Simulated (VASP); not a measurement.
# MgSI in VASP: single point with revPBE

Aim: the single point of MgSI with revPBE.

All numbers are computed with VASP 6.6.1; they aren't measurements. Logs are shortened: lines on timing, memory, paths and dates and some standing lists are left out, and cuts for length are marked.

## (1) The cell of the first run

The cell holds a slab with vacuum, 3 atoms: a = 4.216 Å, b = 4.216 Å, c = 29.319 Å, α = 90.00°, β = 90.00°, γ = 121.58°.

## (2) Single point, revPBE

INCAR reads:

```
SYSTEM = MgSI
PREC = Accurate
ENCUT = 520
EDIFF = 1E-6
ISMEAR = -1
SIGMA = 0.05
LREAL = .FALSE.
LASPH = .TRUE.
NELM = 100
ALGO = Normal
ISIF = 2
LWAVE = .FALSE.
LCHARG = .FALSE.
LDIPOL = .TRUE.
IDIPOL = 3
DIPOL = 0.5 0.5 0.322
GGA = RE
NBANDS = 14
```

KPOINTS reads:

```
Automatic mesh
0
G
  7 7 1
  0 0 0
```

POSCAR reads:

```
MgSI
1.0
    4.2156707119     -0.0568901145      0.0000000000
   -2.1592356400      3.6211624497      0.0000000000
    0.0000000000      0.0000000000     29.3188043746
I S Mg
1 1 1
Direct
    0.4409815602      0.5590184398      0.2645186325
    0.6178055870      0.3821944130      0.3616974413
   -0.0563231772      0.0563231772      0.3386650857
```

Potentials or basis: VASP PAW PBE potentials, release 64 (I, S, Mg).

The run is started by

```sh
$ cat potpaw_PBE.64/I/POTCAR potpaw_PBE.64/S/POTCAR potpaw_PBE.64/Mg/POTCAR > POTCAR
$ mpirun -np 1 vasp_std > vasp.out
```

OUTCAR:

```text
SYSTEM = MgSI
   PREC = Accurate
   ENCUT = 520
   EDIFF = 1E-6
   ISMEAR = -1
   LREAL = .FALSE.
   LASPH = .TRUE.
   NELM = 100
   ISIF = 2
   GGA = RE

 ion  position               nearest neighbor table
   1  0.441  0.559  0.265-   3 2.99   3 2.99   2 3.13
   2  0.618  0.382  0.362-   3 2.49   3 2.52   3 2.52   1 3.13
   3  0.944  0.056  0.339-   2 2.49   2 2.52   2 2.52   1 2.99   1 2.99

  LATTYP: Found a base centered orthorhombic cell.
 ALAT       =     4.1149681025
 B/A-ratio  =     1.7885575939
 C/A-ratio  =     7.1249165594

  Lattice vectors:

 A1 = (   4.2156707119,  -0.0568901145,   0.0000000000)
 A2 = (  -2.1592356400,   3.6211624497,   0.0000000000)
 A3 = (   0.0000000000,   0.0000000000,  29.3188043746)

Analysis of symmetry for initial positions (statically):
=====================================================================
 Subroutine PRICEL returns:
 Original cell was already a primitive cell.

 Routine SETGRP: Setting up the symmetry group for a
 base centered orthorhombic supercell.

 Subroutine GETGRP returns: Found  2 space group operations
 (whereof  2 operations were pure point group operations)
 out of a pool of  8 trial point group operations.

The static configuration has the point symmetry C_1h.

Analysis of symmetry for dynamics (positions and initial velocities):
=====================================================================
 Subroutine PRICEL returns:
 Original cell was already a primitive cell.

 Routine SETGRP: Setting up the symmetry group for a
 base centered orthorhombic supercell.

 Subroutine GETGRP returns: Found  2 space group operations
 (whereof  2 operations were pure point group operations)
 out of a pool of  8 trial point group operations.

The dynamic configuration has the point symmetry C_1h.

 Subroutine INISYM returns: Found  2 space group operations
 (whereof  2 operations are pure point group operations),
 and found     1 'primitive' translations

----------------------------------------------------------------------------------------

                                     Primitive cell

  volume of cell :     443.9685

  direct lattice vectors                    reciprocal lattice vectors
     4.215670712 -0.056890114  0.000000000     0.239134440  0.142591671  0.000000000
    -2.159235640  3.621162450  0.000000000     0.003756911  0.278394596  0.000000000
     0.000000000  0.000000000 29.318804375     0.000000000  0.000000000  0.034107803

  length of vectors
     4.216054558  4.216054558 29.318804375     0.278419944  0.278419944  0.034107803

  position of ions in fractional coordinates (direct lattice)
     0.440981560  0.559018440  0.264518632
     0.617805587  0.382194413  0.361697441
     0.943676823  0.056323177  0.338665086

  ion indices of the primitive-cell ions
   primitive index   ion index
                 1           1
                 2           2
                 3           3

----------------------------------------------------------------------------------------

 KPOINTS: Automatic mesh

Automatic generation of k-mesh.
 Grid dimensions read from file:
 generate k-points for:    7    7    1

 Generating k-lattice:

  Cartesian coordinates                     Fractional coordinates (reciprocal lattice)
     0.034162063  0.020370239  0.000000000     0.142857143 -0.000000000  0.000000000
     0.000536702  0.039770657  0.000000000    -0.000000000  0.142857143  0.000000000
     0.000000000  0.000000000  0.034107803     0.000000000  0.000000000  1.000000000

  Length of vectors
     0.039774278  0.039774278  0.034107803

  Shift w.r.t. Gamma in fractional coordinates (k-lattice)
     0.000000000  0.000000000  0.000000000

 Subroutine IBZKPT returns following result:
 ===========================================

 Found     16 irreducible k-points:

 Following reciprocal coordinates:
            Coordinates               Weight
  0.000000  0.000000  0.000000      1.000000
  0.142857  0.000000  0.000000      4.000000
  0.285714  0.000000  0.000000      4.000000
  0.428571  0.000000  0.000000      4.000000
  0.142857  0.142857  0.000000      2.000000
  0.285714  0.142857  0.000000      4.000000
[... 8 lines left out ...]
  0.428571  0.428571  0.000000      2.000000
 -0.428571  0.428571  0.000000      2.000000
   k-points           NKPTS =     16   k-points in BZ     NKDIM =     16   number of bands    NBANDS=     14
   number of dos      NEDOS =    301   number of ions     NIONS =      3
   total plane-waves  NPLWV = 229376
   dimension x,y,z NGX =    32 NGY =   32 NGZ =  224
   dimension x,y,z NGXF=    64 NGYF=   64 NGZF=  448
   ions per type =               1   1   1
   NGX,Y,Z   is equivalent  to a cutoff of  12.62, 12.62, 12.70 a.u.
   NGXF,Y,Z  is equivalent  to a cutoff of  25.24, 25.24, 25.40 a.u.
 SYSTEM =  MgSI
   PREC   = accura    normal or accurate (medium, high low for compatibility)
   ISTART =      0    job   : 0-new  1-cont  2-samecut
   ICHARG =      2    charge: 1-file 2-atom 10-const
   ISPIN  =      1    spin polarized calculation?
   LNONCOLLINEAR =      F non collinear calculations
   LSORBIT =      F    spin-orbit coupling
   LASPH  =      T    aspherical Exc in radial PAW
   ENCUT  =  520.0 eV  38.22 Ry    6.18 a.u.   7.84  7.84 54.51*2*pi/ulx,y,z
   NELM   =    100;   NELMIN=  2; NELMDL= -5     # of ELM steps
   EDIFF  = 0.1E-05   stopping-criterion for ELM
   LREAL  =      F    real-space projection
   EDIFFG = 0.1E-04   stopping-criterion for IOM
   NSW    =      0    number of steps for IOM
   IBRION =     -1    ionic relax: 0-MD 1-quasi-New 2-CG
   NFREE  =      0    steps in history (QN), initial steepest desc. (CG)
   ISIF   =      2    stress and relaxation
   ISYM   =      2    0-nonsym 1-usesym 2-fastsym
   POTIM  = 0.5000    time-step for ionic-motion
   TEBEG  =    0.0;   TEEND  =   0.0 temperature during run
   PSTRESS=    0.0 pullay stress
   NELECT =      15.0000    total number of electrons
   NUPDOWN=      -1.0000    fix difference up-down
   EMIN   =  10.00;   EMAX   =-10.00  energy-range for DOS
   EFERMI =   0.00;   METHOD = LEGACY
   ISMEAR =    -1;   SIGMA  =   0.05  broadening in eV -4-tet -1-fermi 0-gaus
   EFERMI_NEDOS =   21; number of points for ismear=-14 and -15
   IALGO  =     38    algorithm
   IMIX   =      4    mixing-type and parameters
     AMIX     =   0.40;   BMIX     =  1.00
     AMIX_MAG =   1.60;   BMIX_MAG =  1.00
  volume/ion in A,a.u.               =     147.99       998.68
  Fermi-wavevector in a.u.,A,eV,Ry     =   0.529242  1.000123  3.810956  0.280097
  Thomas-Fermi vector in A             =   1.551248
   LORBIT       =      0    0 simple, 1 ext, 2 COOP (PROOUT), +10 PAW based schemes
   GGA     = RE    functional components
   LHFCALC =     F    Hartree Fock is set to
   AEXX    =    0.0000 exact exchange contribution
   IVDW    =     0    specifies the selected vdW correction
   LEPSILON=     F    determine dielectric tensor
   LRPA    =     F    only Hartree local field effects (RPA)
 non-spin polarized calculation
  energy-cutoff  :      520.00
  volume of cell :      443.97
 maximum number of plane-waves:     12008
   NGX = 15   NGY = 15   NGZ =109

 dipolmoment           0.000000      0.000000      0.000165 electrons x Angstroem

 number of electron      15.0000001 magnetization

 dipolmoment           0.000000      0.000000     -0.002284 electrons x Angstroem

 Free energy of the ion-electron system (eV)
  ---------------------------------------------------
  ext. energy  EPLUGINS =         0.00000000
  ---------------------------------------------------
  free energy    TOTEN  =        -8.37146798 eV

  energy without entropy =       -8.32110468  energy(sigma->0) =       -8.34628633

 E-fermi :  -4.0521     XC(G=0):  -2.0073

 val. band max:       -4.0523405091   @ k =  -0.4286   0.1429   0.0000
 cond. band min:      -4.0264709626   @ k =   0.1429   0.0000   0.0000
 fundamental gap:      0.0258695464
 Fermi energy:        -4.0521354228

 k-point     1 :       0.0000    0.0000    0.0000
  band No.  band energies     occupation
      1     -16.3822      2.00000
      2     -15.3669      2.00000
      3      -7.2205      2.00000
      4      -5.4236      2.00000
      5      -5.3147      2.00000
      6      -4.7039      2.00000
      7      -4.4863      1.99966
      8      -4.0059      0.56794
      9      -0.7814      0.00000
     10       1.0062      0.00000
     11       1.2363      0.00000
     12       1.4218      0.00000
     13       1.6566      0.00000
     14       1.9735      0.00000

 k-point     2 :       0.1429    0.0000    0.0000
  band No.  band energies     occupation
      1     -16.3019      2.00000
      2     -15.3181      2.00000
      3      -7.1651      2.00000
      4      -5.9684      2.00000
      5      -5.4839      2.00000
      6      -4.9440      2.00000
      7      -4.6964      1.99999
      8      -4.0265      0.74885
      9      -0.1383      0.00000
     10       1.2695      0.00000
     11       1.4370      0.00000
     12       1.8075      0.00000
     13       1.8914      0.00000
     14       2.1695      0.00000

 k-point     3 :       0.2857    0.0000    0.0000
  band No.  band energies     occupation
      1     -16.1074      2.00000
      2     -15.2062      2.00000
      3      -7.2285      2.00000
      4      -6.8034      2.00000
      5      -5.8254      2.00000
      6      -5.5132      2.00000
      7      -4.8942      2.00000
      8      -4.0000      0.52156
      9       0.4857      0.00000
     10       1.3348      0.00000
     11       1.8866      0.00000
     12       2.0513      0.00000
     13       2.3743      0.00000
     14       2.5699      0.00000

 k-point     4 :       0.4286    0.0000    0.0000
  band No.  band energies     occupation
      1     -15.9337      2.00000
      2     -15.1156      2.00000
      3      -7.7602      2.00000
      4      -6.9548      2.00000
      5      -6.1496      2.00000
      6      -5.6552      2.00000
      7      -5.0522      2.00000
      8      -3.9847      0.41198
      9       0.2611      0.00000
     10       0.9165      0.00000
     11       1.8326      0.00000
     12       2.7907      0.00000
     13       3.1721      0.00000
     14       3.7375      0.00000

 k-point     5 :       0.1429    0.1429    0.0000
  band No.  band energies     occupation
      1     -16.1611      2.00000
      2     -15.2281      2.00000
      3      -7.0986      2.00000
      4      -6.6455      2.00000
      5      -5.9203      2.00000
      6      -5.3975      2.00000
      7      -4.7812      2.00000
      8      -3.9835      0.40462
      9       0.6562      0.00000
     10       1.3350      0.00000
     11       1.6663      0.00000
[... 140 lines left out ...]
 k-point    14 :      -0.2857    0.2857    0.0000
  band No.  band energies     occupation
      1     -16.1190      2.00000
      2     -15.2566      2.00000
      3      -7.3817      2.00000
      4      -6.6049      2.00000
      5      -5.6753      2.00000
      6      -5.4640      2.00000
      7      -4.6315      1.99998
      8      -4.1554      1.77512
      9       0.0623      0.00000
     10       1.1475      0.00000
     11       1.7612      0.00000
     12       2.3563      0.00000
     13       2.5112      0.00000
     14       2.7893      0.00000

 k-point    15 :       0.4286    0.4286    0.0000
  band No.  band energies     occupation
      1     -15.8947      2.00000
      2     -15.1759      2.00000
      3      -7.7003      2.00000
      4      -6.9211      2.00000
      5      -6.2887      2.00000
      6      -5.5247      2.00000
      7      -5.1424      2.00000
      8      -4.2338      1.94848
      9       0.4590      0.00000
     10       1.5240      0.00000
     11       2.6741      0.00000
     12       3.0933      0.00000
     13       3.1689      0.00000
     14       3.7252      0.00000

 k-point    16 :      -0.4286    0.4286    0.0000
  band No.  band energies     occupation
      1     -15.9465      2.00000
      2     -15.2071      2.00000
      3      -7.7286      2.00000
      4      -6.9594      2.00000
      5      -5.8410      2.00000
      6      -5.6033      2.00000
      7      -4.7240      2.00000
      8      -4.2741      1.97668
      9      -0.1950      0.00000
     10       1.1741      0.00000
     11       2.5588      0.00000
     12       2.7195      0.00000
     13       3.2863      0.00000
     14       3.6198      0.00000

------------------------ aborting loop because EDIFF is reached ----------------------------------------

 vacuum level on the upper side and lower side of the slab       (xc-potential included)        -0.020         0.007

  FORCE on cell =-STRESS in cart. coord.  units (eV):
  Direction    XX          YY          ZZ          XY          YZ          ZX
  --------------------------------------------------------------------------------------
  -------------------------------------------------------------------------------------
  Total       -0.0738150     -0.0967774     -0.0480192     -0.0198590      0.0016334     -0.0028299
  in kB       -0.2663808     -0.3492467     -0.1732899     -0.0716666      0.0058946     -0.0102126
  external PRESSURE =      -0.2629725 kB  Pullay stress =       0.0000000 kB

 VOLUME and BASIS-vectors are now :
 -----------------------------------------------------------------------------
  energy-cutoff  :      520.00
  volume of cell :      443.97
      direct lattice vectors                 reciprocal lattice vectors
     4.215670712 -0.056890114  0.000000000     0.239134440  0.142591671  0.000000000
    -2.159235640  3.621162450  0.000000000     0.003756911  0.278394596  0.000000000
     0.000000000  0.000000000 29.318804375     0.000000000  0.000000000  0.034107803

 POSITION                                       TOTAL-FORCE (eV/Angst)
 -----------------------------------------------------------------------------------
      0.65198      1.99921      7.75537         0.001179     -0.000680      0.014452
      1.77922      1.34884     10.60454        -0.000484      0.000279     -0.011208
      3.85662      0.15027      9.92926        -0.000696      0.000401     -0.003244
 -----------------------------------------------------------------------------------
    total drift:                               -0.000172      0.000099     -0.000075

  FREE ENERGIE OF THE ION-ELECTRON SYSTEM (eV)
  ---------------------------------------------------
  free  energy   TOTEN  =        -8.3714679801 eV

  energy  without entropy=       -8.3211046799  energy(sigma->0) =       -8.34628633

 vacuum level on the upper side and lower side of the slab         1.562         1.589
```

Wall time 2.1 min (1 thread of Intel Xeon Platinum 8488C (Sapphire Rapids), shared host); peak memory 0.6 GiB.

Results:

```yaml
Free_energy: -8.3715 eV
Largest_force: 0.015 eV/Å
```

Forces in eV/Å, atoms in the order of the input:
```
I    0.001 -0.001  0.014
S    0.000  0.000 -0.011
Mg  -0.001  0.000 -0.003
```

Levels at points of the mesh, in eV from the Fermi level:
| k point | band 4 | band 5 | band 6 | band 7 | band 8 | band 9 | band 10 | band 11 |
| --- | --- | --- | --- | --- | --- | --- | --- | --- |
| (0.00, 0.00, 0.00) | -1.37 | -1.26 | -0.65 | -0.43 | 0.05 | 3.27 | 5.06 | 5.29 |

Caveat: the PAW data sets were made with another functional, which shifts forces and pressure a little; spin-orbit coupling is left out, which moves the levels of the heavy elements; an odd number of electrons without spin polarisation forces a metal; a magnetic or distorted state may lie lower.
